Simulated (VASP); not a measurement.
# AlGa (R-3m) in VASP: further runs

AlGa is run at these levels: PBEsol; tasks: single point.

Everything below comes from runs of VASP 6.6.1. Logs are shortened: lines on timing, memory, paths and dates and some standing lists are left out, and cuts for length are marked.

### 1 The cell of the first run

It takes space group R-3m (No. 166, trigonal). Conventional cell: a = 2.913 Å, b = 2.913 Å, c = 13.646 Å, α = 90.00°, β = 90.00°, γ = 120.00°. Within 3.7 Å of Al (site symmetry -3m) lie 6 Ga at 2.83 Å and 6 Al at 2.91 Å. Ga (site symmetry -3m) has 6 Al at 2.83 Å and 6 Ga at 2.91 Å within 3.7 Å.

### 2 Single point, PBEsol

The input, INCAR:

```
SYSTEM = AlGa
  PREC = Accurate
  ENCUT = 520
  EDIFF = 1E-6
  ISMEAR = 0
  SIGMA = 0.1
  LREAL = .FALSE.
  LASPH = .TRUE.
  NELM = 60
  ALGO = Fast
  ISIF = 2
  LWAVE = .FALSE.
  LCHARG = .FALSE.
  GGA = PS
  NBANDS = 15
```

The input, KPOINTS:

```
Automatic mesh
0
G
  18 18 18
  0 0 0
```

The input, POSCAR:

```
AlGa
1.0
    1.4565137566      0.8409186095      4.5488124229
   -1.4565137566      0.8409186095      4.5488124229
    0.0000000000     -1.6818372189      4.5488124229
Al Ga
1 1
Direct
    0.5000000000      0.5000000000      0.5000000000
    0.0000000000      0.0000000000      0.0000000000
```

Potentials or basis: VASP PAW PBE potentials, release 64 (Al, Ga_d).

On the command line:

```console
> cat potpaw_PBE.64/Al/POTCAR potpaw_PBE.64/Ga_d/POTCAR > POTCAR
> mpirun -np 1 vasp_std > vasp.out
```

OUTCAR:

```text
SYSTEM = AlGa
   PREC = Accurate
   ENCUT = 520
   EDIFF = 1E-6
   ISMEAR = 0
   LREAL = .FALSE.
   LASPH = .TRUE.
   NELM = 60
   ISIF = 2
   GGA = PS

 ion  position               nearest neighbor table
   1  0.500  0.500  0.500-   2 2.83   2 2.83   2 2.83   2 2.83   2 2.83   2 2.83
   2  0.000  0.000  0.000-   1 2.83   1 2.83   1 2.83   1 2.83   1 2.83   1 2.83

  LATTYP: Found a trigonal (rhomboedric) cell.
 ALAT       =     4.8497701894
 COS(alpha) =     0.8196081726

  Lattice vectors:

 A1 = (   1.4565137566,   0.8409186095,   4.5488124229)
 A2 = (  -1.4565137566,   0.8409186095,   4.5488124229)
 A3 = (   0.0000000000,  -1.6818372189,   4.5488124229)

Analysis of symmetry for initial positions (statically):
=====================================================================
 Subroutine PRICEL returns:
 Original cell was already a primitive cell.

 Routine SETGRP: Setting up the symmetry group for a
 trigonal (rhombohedral) supercell.

 Subroutine GETGRP returns: Found 12 space group operations
 (whereof 12 operations were pure point group operations)
 out of a pool of 12 trial point group operations.

The static configuration has the point symmetry D_3d.

Analysis of symmetry for dynamics (positions and initial velocities):
=====================================================================
 Subroutine PRICEL returns:
 Original cell was already a primitive cell.

 Routine SETGRP: Setting up the symmetry group for a
 trigonal (rhombohedral) supercell.

 Subroutine GETGRP returns: Found 12 space group operations
 (whereof 12 operations were pure point group operations)
 out of a pool of 12 trial point group operations.

The dynamic configuration has the point symmetry D_3d.

 Subroutine INISYM returns: Found 12 space group operations
 (whereof 12 operations are pure point group operations),
 and found     1 'primitive' translations

----------------------------------------------------------------------------------------

                                     Primitive cell

  volume of cell :      33.4286

  direct lattice vectors                    reciprocal lattice vectors
     1.456513757  0.840918609  4.548812423     0.343285463  0.198195955  0.073279200
    -1.456513757  0.840918609  4.548812423    -0.343285463  0.198195955  0.073279200
     0.000000000 -1.681837219  4.548812423     0.000000000 -0.396391909  0.073279200

  length of vectors
     4.849770189  4.849770189  4.849770189     0.403108406  0.403108406  0.403108406

  position of ions in fractional coordinates (direct lattice)
     0.500000000  0.500000000  0.500000000
     0.000000000  0.000000000  0.000000000

  ion indices of the primitive-cell ions
   primitive index   ion index
                 1           1
                 2           2

----------------------------------------------------------------------------------------

 KPOINTS: Automatic mesh

Automatic generation of k-mesh.
 Grid dimensions read from file:
 generate k-points for:   18   18   18

 Generating k-lattice:

  Cartesian coordinates                     Fractional coordinates (reciprocal lattice)
     0.019071415  0.011010886  0.004071067     0.055555556  0.000000000  0.000000000
    -0.019071415  0.011010886  0.004071067     0.000000000  0.055555556  0.000000000
     0.000000000 -0.022021773  0.004071067     0.000000000  0.000000000  0.055555556

  Length of vectors
     0.022394911  0.022394911  0.022394911

  Shift w.r.t. Gamma in fractional coordinates (k-lattice)
     0.000000000  0.000000000  0.000000000

 Subroutine IBZKPT returns following result:
 ===========================================

 Found    580 irreducible k-points:

 Following reciprocal coordinates:
            Coordinates               Weight
  0.000000  0.000000  0.000000      1.000000
  0.055556  0.000000 -0.000000      6.000000
  0.111111  0.000000 -0.000000      6.000000
  0.166667 -0.000000 -0.000000      6.000000
  0.222222 -0.000000 -0.000000      6.000000
  0.277778 -0.000000 -0.000000      6.000000
[... 16 lines left out ...]
 -0.277778  0.055556 -0.000000     12.000000
 -0.222222  0.055556  0.000000     12.000000
 [... further k-points ...]
   k-points           NKPTS =    580   k-points in BZ     NKDIM =    580   number of bands    NBANDS=     15
   number of dos      NEDOS =    301   number of ions     NIONS =      2
   total plane-waves  NPLWV =  46656
   dimension x,y,z NGX =    36 NGY =   36 NGZ =   36
   dimension x,y,z NGXF=    72 NGYF=   72 NGZF=   72
   ions per type =               1   1
   NGX,Y,Z   is equivalent  to a cutoff of  12.34, 12.34, 12.34 a.u.
   NGXF,Y,Z  is equivalent  to a cutoff of  24.68, 24.68, 24.68 a.u.
 SYSTEM =  AlGa
   PREC   = accura    normal or accurate (medium, high low for compatibility)
   ISTART =      0    job   : 0-new  1-cont  2-samecut
   ICHARG =      2    charge: 1-file 2-atom 10-const
   ISPIN  =      1    spin polarized calculation?
   LNONCOLLINEAR =      F non collinear calculations
   LSORBIT =      F    spin-orbit coupling
   LASPH  =      T    aspherical Exc in radial PAW
   ENCUT  =  520.0 eV  38.22 Ry    6.18 a.u.   9.02  9.02  9.02*2*pi/ulx,y,z
   NELM   =     60;   NELMIN=  2; NELMDL= -5     # of ELM steps
   EDIFF  = 0.1E-05   stopping-criterion for ELM
   LREAL  =      F    real-space projection
   EDIFFG = 0.1E-04   stopping-criterion for IOM
   NSW    =      0    number of steps for IOM
   IBRION =     -1    ionic relax: 0-MD 1-quasi-New 2-CG
   NFREE  =      0    steps in history (QN), initial steepest desc. (CG)
   ISIF   =      2    stress and relaxation
   ISYM   =      2    0-nonsym 1-usesym 2-fastsym
   POTIM  = 0.5000    time-step for ionic-motion
   TEBEG  =    0.0;   TEEND  =   0.0 temperature during run
   PSTRESS=    0.0 pullay stress
   NELECT =      16.0000    total number of electrons
   NUPDOWN=      -1.0000    fix difference up-down
   EMIN   =  10.00;   EMAX   =-10.00  energy-range for DOS
   EFERMI =   0.00;   METHOD = LEGACY
   ISMEAR =     0;   SIGMA  =   0.10  broadening in eV -4-tet -1-fermi 0-gaus
   EFERMI_NEDOS =   21; number of points for ismear=-14 and -15
   IALGO  =     68    algorithm
   IMIX   =      4    mixing-type and parameters
     AMIX     =   0.40;   BMIX     =  1.00
     AMIX_MAG =   1.60;   BMIX_MAG =  1.00
  volume/ion in A,a.u.               =      16.71       112.79
  Fermi-wavevector in a.u.,A,eV,Ry     =   1.280586  2.419957 22.312214  1.639901
  Thomas-Fermi vector in A             =   2.413006
   LORBIT       =      0    0 simple, 1 ext, 2 COOP (PROOUT), +10 PAW based schemes
   GGA     = PS    functional components
   LHFCALC =     F    Hartree Fock is set to
   AEXX    =    0.0000 exact exchange contribution
   IVDW    =     0    specifies the selected vdW correction
   LEPSILON=     F    determine dielectric tensor
   LRPA    =     F    only Hartree local field effects (RPA)
 non-spin polarized calculation
 RMM-DIIS sequential band-by-band and
 Gauss-broadening in eV      SIGMA  =   0.10
  energy-cutoff  :      520.00
  volume of cell :       33.43
 maximum number of plane-waves:       935
   NGX = 17   NGY = 17   NGZ = 17

 number of electron      16.0000005 magnetization

 Free energy of the ion-electron system (eV)
  ---------------------------------------------------
  ext. energy  EPLUGINS =         0.00000000
  ---------------------------------------------------
  free energy    TOTEN  =        -7.39851510 eV

  energy without entropy =       -7.39473864  energy(sigma->0) =       -7.39662687

 E-fermi :   7.2582     XC(G=0): -10.9918

 val. band max:        7.2548852934   @ k =  -0.1111  -0.3333   0.0556
 cond. band min:       7.2674758751   @ k =  -0.2222   0.5000   0.1111
 fundamental gap:      0.0125905818
 Fermi energy:         7.2581938060

 k-point     1 :       0.0000    0.0000    0.0000
  band No.  band energies     occupation
      1      -7.7473      2.00000
      2      -7.6764      2.00000
      3      -7.6764      2.00000
      4      -7.5252      2.00000
      5      -7.5252      2.00000
      6      -4.3797      2.00000
      7       2.8745      2.00000
      8       3.1533      2.00000
      9      17.5626      0.00000
     10      17.5626      0.00000
     11      19.1249      0.00000
     12      19.1249      0.00000
     13      20.4759      0.00000
     14      20.4766      0.00000
     15      20.9947      0.00000

 k-point     2 :       0.0556    0.0000   -0.0000
  band No.  band energies     occupation
      1      -7.7418      2.00000
      2      -7.6787      2.00000
      3      -7.6692      2.00000
      4      -7.5314      2.00000
      5      -7.5264      2.00000
      6      -4.3040      2.00000
      7       2.7891      2.00000
      8       3.3864      2.00000
      9      16.4378      0.00000
     10      17.1143      0.00000
     11      18.5715      0.00000
     12      19.0896      0.00000
     13      19.5560      0.00000
     14      20.3392      0.00000
     15      20.6991      0.00000

 k-point     3 :       0.1111    0.0000   -0.0000
  band No.  band energies     occupation
      1      -7.7292      2.00000
      2      -7.6825      2.00000
      3      -7.6482      2.00000
      4      -7.5489      2.00000
      5      -7.5297      2.00000
      6      -4.0767      2.00000
      7       2.7634      2.00000
      8       3.8543      2.00000
      9      14.4448      0.00000
     10      16.3557      0.00000
     11      17.0594      0.00000
     12      18.2116      0.00000
     13      18.5062      0.00000
     14      19.9415      0.00000
     15      21.2591      0.00000
[... 343 lines left out ...]
 k-point    23 :      -0.2778    0.0556   -0.0000
  band No.  band energies     occupation
      1      -7.7662      2.00000
      2      -7.6554      2.00000
      3      -7.6018      2.00000
      4      -7.5549      2.00000
      5      -7.5092      2.00000
      6      -2.0521      2.00000
      7       4.1945      2.00000
      8       6.1690      2.00000
      9       7.7336      0.00000
     10      10.9217      0.00000
     11      13.1620      0.00000
     12      14.4585      0.00000
     13      17.1344      0.00000
     14      17.8800      0.00000
     15      19.5154      0.00000

 k-point    24 :      -0.2222    0.0556    0.0000
  band No.  band energies     occupation
      1      -7.7448      2.00000
      2      -7.6364      2.00000
      3      -7.6243      2.00000
      4      -7.5544      2.00000
      5      -7.5421      2.00000
      6      -2.8091      2.00000
      7       3.7334      2.00000
      8       5.2972      2.00000
      9       9.5167      0.00000
     10      12.4608      0.00000
     11      13.6521      0.00000
     12      15.1566      0.00000
     13      17.7293      0.00000
     14      18.9857      0.00000
     15      20.7633      0.00000

 [... further k-points ...]

------------------------ aborting loop because EDIFF is reached ----------------------------------------

  FORCE on cell =-STRESS in cart. coord.  units (eV):
  Direction    XX          YY          ZZ          XY          YZ          ZX
  --------------------------------------------------------------------------------------
  -------------------------------------------------------------------------------------
  Total        0.0119033      0.0119033      0.0116561      0.0000000      0.0000000     -0.0000000
  in kB        0.5705066      0.5705066      0.5586593      0.0000000      0.0000000     -0.0000000
  external PRESSURE =       0.5665575 kB  Pullay stress =       0.0000000 kB

 VOLUME and BASIS-vectors are now :
 -----------------------------------------------------------------------------
  energy-cutoff  :      520.00
  volume of cell :       33.43
      direct lattice vectors                 reciprocal lattice vectors
     1.456513757  0.840918609  4.548812423     0.343285463  0.198195955  0.073279200
    -1.456513757  0.840918609  4.548812423    -0.343285463  0.198195955  0.073279200
     0.000000000 -1.681837219  4.548812423     0.000000000 -0.396391909  0.073279200

 POSITION                                       TOTAL-FORCE (eV/Angst)
 -----------------------------------------------------------------------------------
      0.00000      0.00000      6.82322         0.000000      0.000000      0.000000
      0.00000      0.00000      0.00000         0.000000     -0.000000     -0.000000
 -----------------------------------------------------------------------------------
    total drift:                                0.000000      0.000000     -0.000000

  FREE ENERGIE OF THE ION-ELECTRON SYSTEM (eV)
  ---------------------------------------------------
  free  energy   TOTEN  =        -7.3985151011 eV

  energy  without entropy=       -7.3947386376  energy(sigma->0) =       -7.39662687
```

Run time: 10 min. Hardware: 1 thread of Oxide Virtual Turin-like, shared host; peak memory 0.42 GiB.

What came out:

```yaml
Free_energy: -7.3985 eV
Pressure: 0.1 GPa
Band_gap_on_the_k_mesh: zero (bands 8 and 9 overlap by 6.62 eV)
```

Caveat: the PAW data sets were made with another functional, which shifts forces and pressure a little.

### 3 Single point, PBEsol

The input, INCAR:

```
  PREC = Accurate
  ENCUT = 520
  EDIFF = 1E-6
  ISMEAR = 0
  SIGMA = 0.1
  LREAL = F
  LASPH = T
  NELM = 100
  ALGO = Fast
  ISIF = 2
  LWAVE = F
  LCHARG = F
  GGA = PS
  NBANDS = 15
```

The input, KPOINTS:

```
regular mesh
0
Gamma
  18 18 18
```

POSCAR is that of step 2.

Potentials or basis: VASP PAW PBE potentials, release 64 (Al, Ga_d).

On the command line:

```console
> cat potpaw_PBE.64/Al/POTCAR potpaw_PBE.64/Ga_d/POTCAR > POTCAR
> mpirun -np 1 vasp_std > vasp.out
```

Wall time 8.6 min (1 thread of Oxide Virtual Turin-like, shared host); peak memory 0.42 GiB.

The run converged. Its results:

```yaml
Free_energy: -7.3985 eV
Pressure: 0.1 GPa
Band_gap_on_the_k_mesh: zero (bands 8 and 9 overlap by 6.62 eV)
```

Levels at points of the mesh, in eV from the Fermi level:
| k point | band 4 | band 5 | band 6 | band 7 | band 8 | band 9 | band 10 | band 11 | band 12 | band 13 |
| --- | --- | --- | --- | --- | --- | --- | --- | --- | --- | --- |
| (0.00, 0.00, 0.00) | -14.78 | -14.78 | -11.64 | -4.38 | -4.10 | 10.30 | 10.30 | 11.87 | 11.87 | 13.22 |
| (0.50, 0.00, 0.00) | -14.79 | -14.69 | -5.71 | -5.23 | -0.81 | -0.53 | 3.85 | 4.33 | 6.27 | 6.98 |
| (0.50, 0.50, 0.00) | -14.79 | -14.69 | -5.11 | -4.70 | -2.99 | -1.64 | 4.83 | 5.92 | 6.62 | 8.86 |
| (0.50, 0.50, 0.50) | -14.78 | -14.78 | -10.19 | -9.33 | 4.08 | 4.99 | 9.90 | 9.90 | 11.25 | 11.25 |

Caveat: the PAW data sets were made with another functional, which shifts forces and pressure a little.
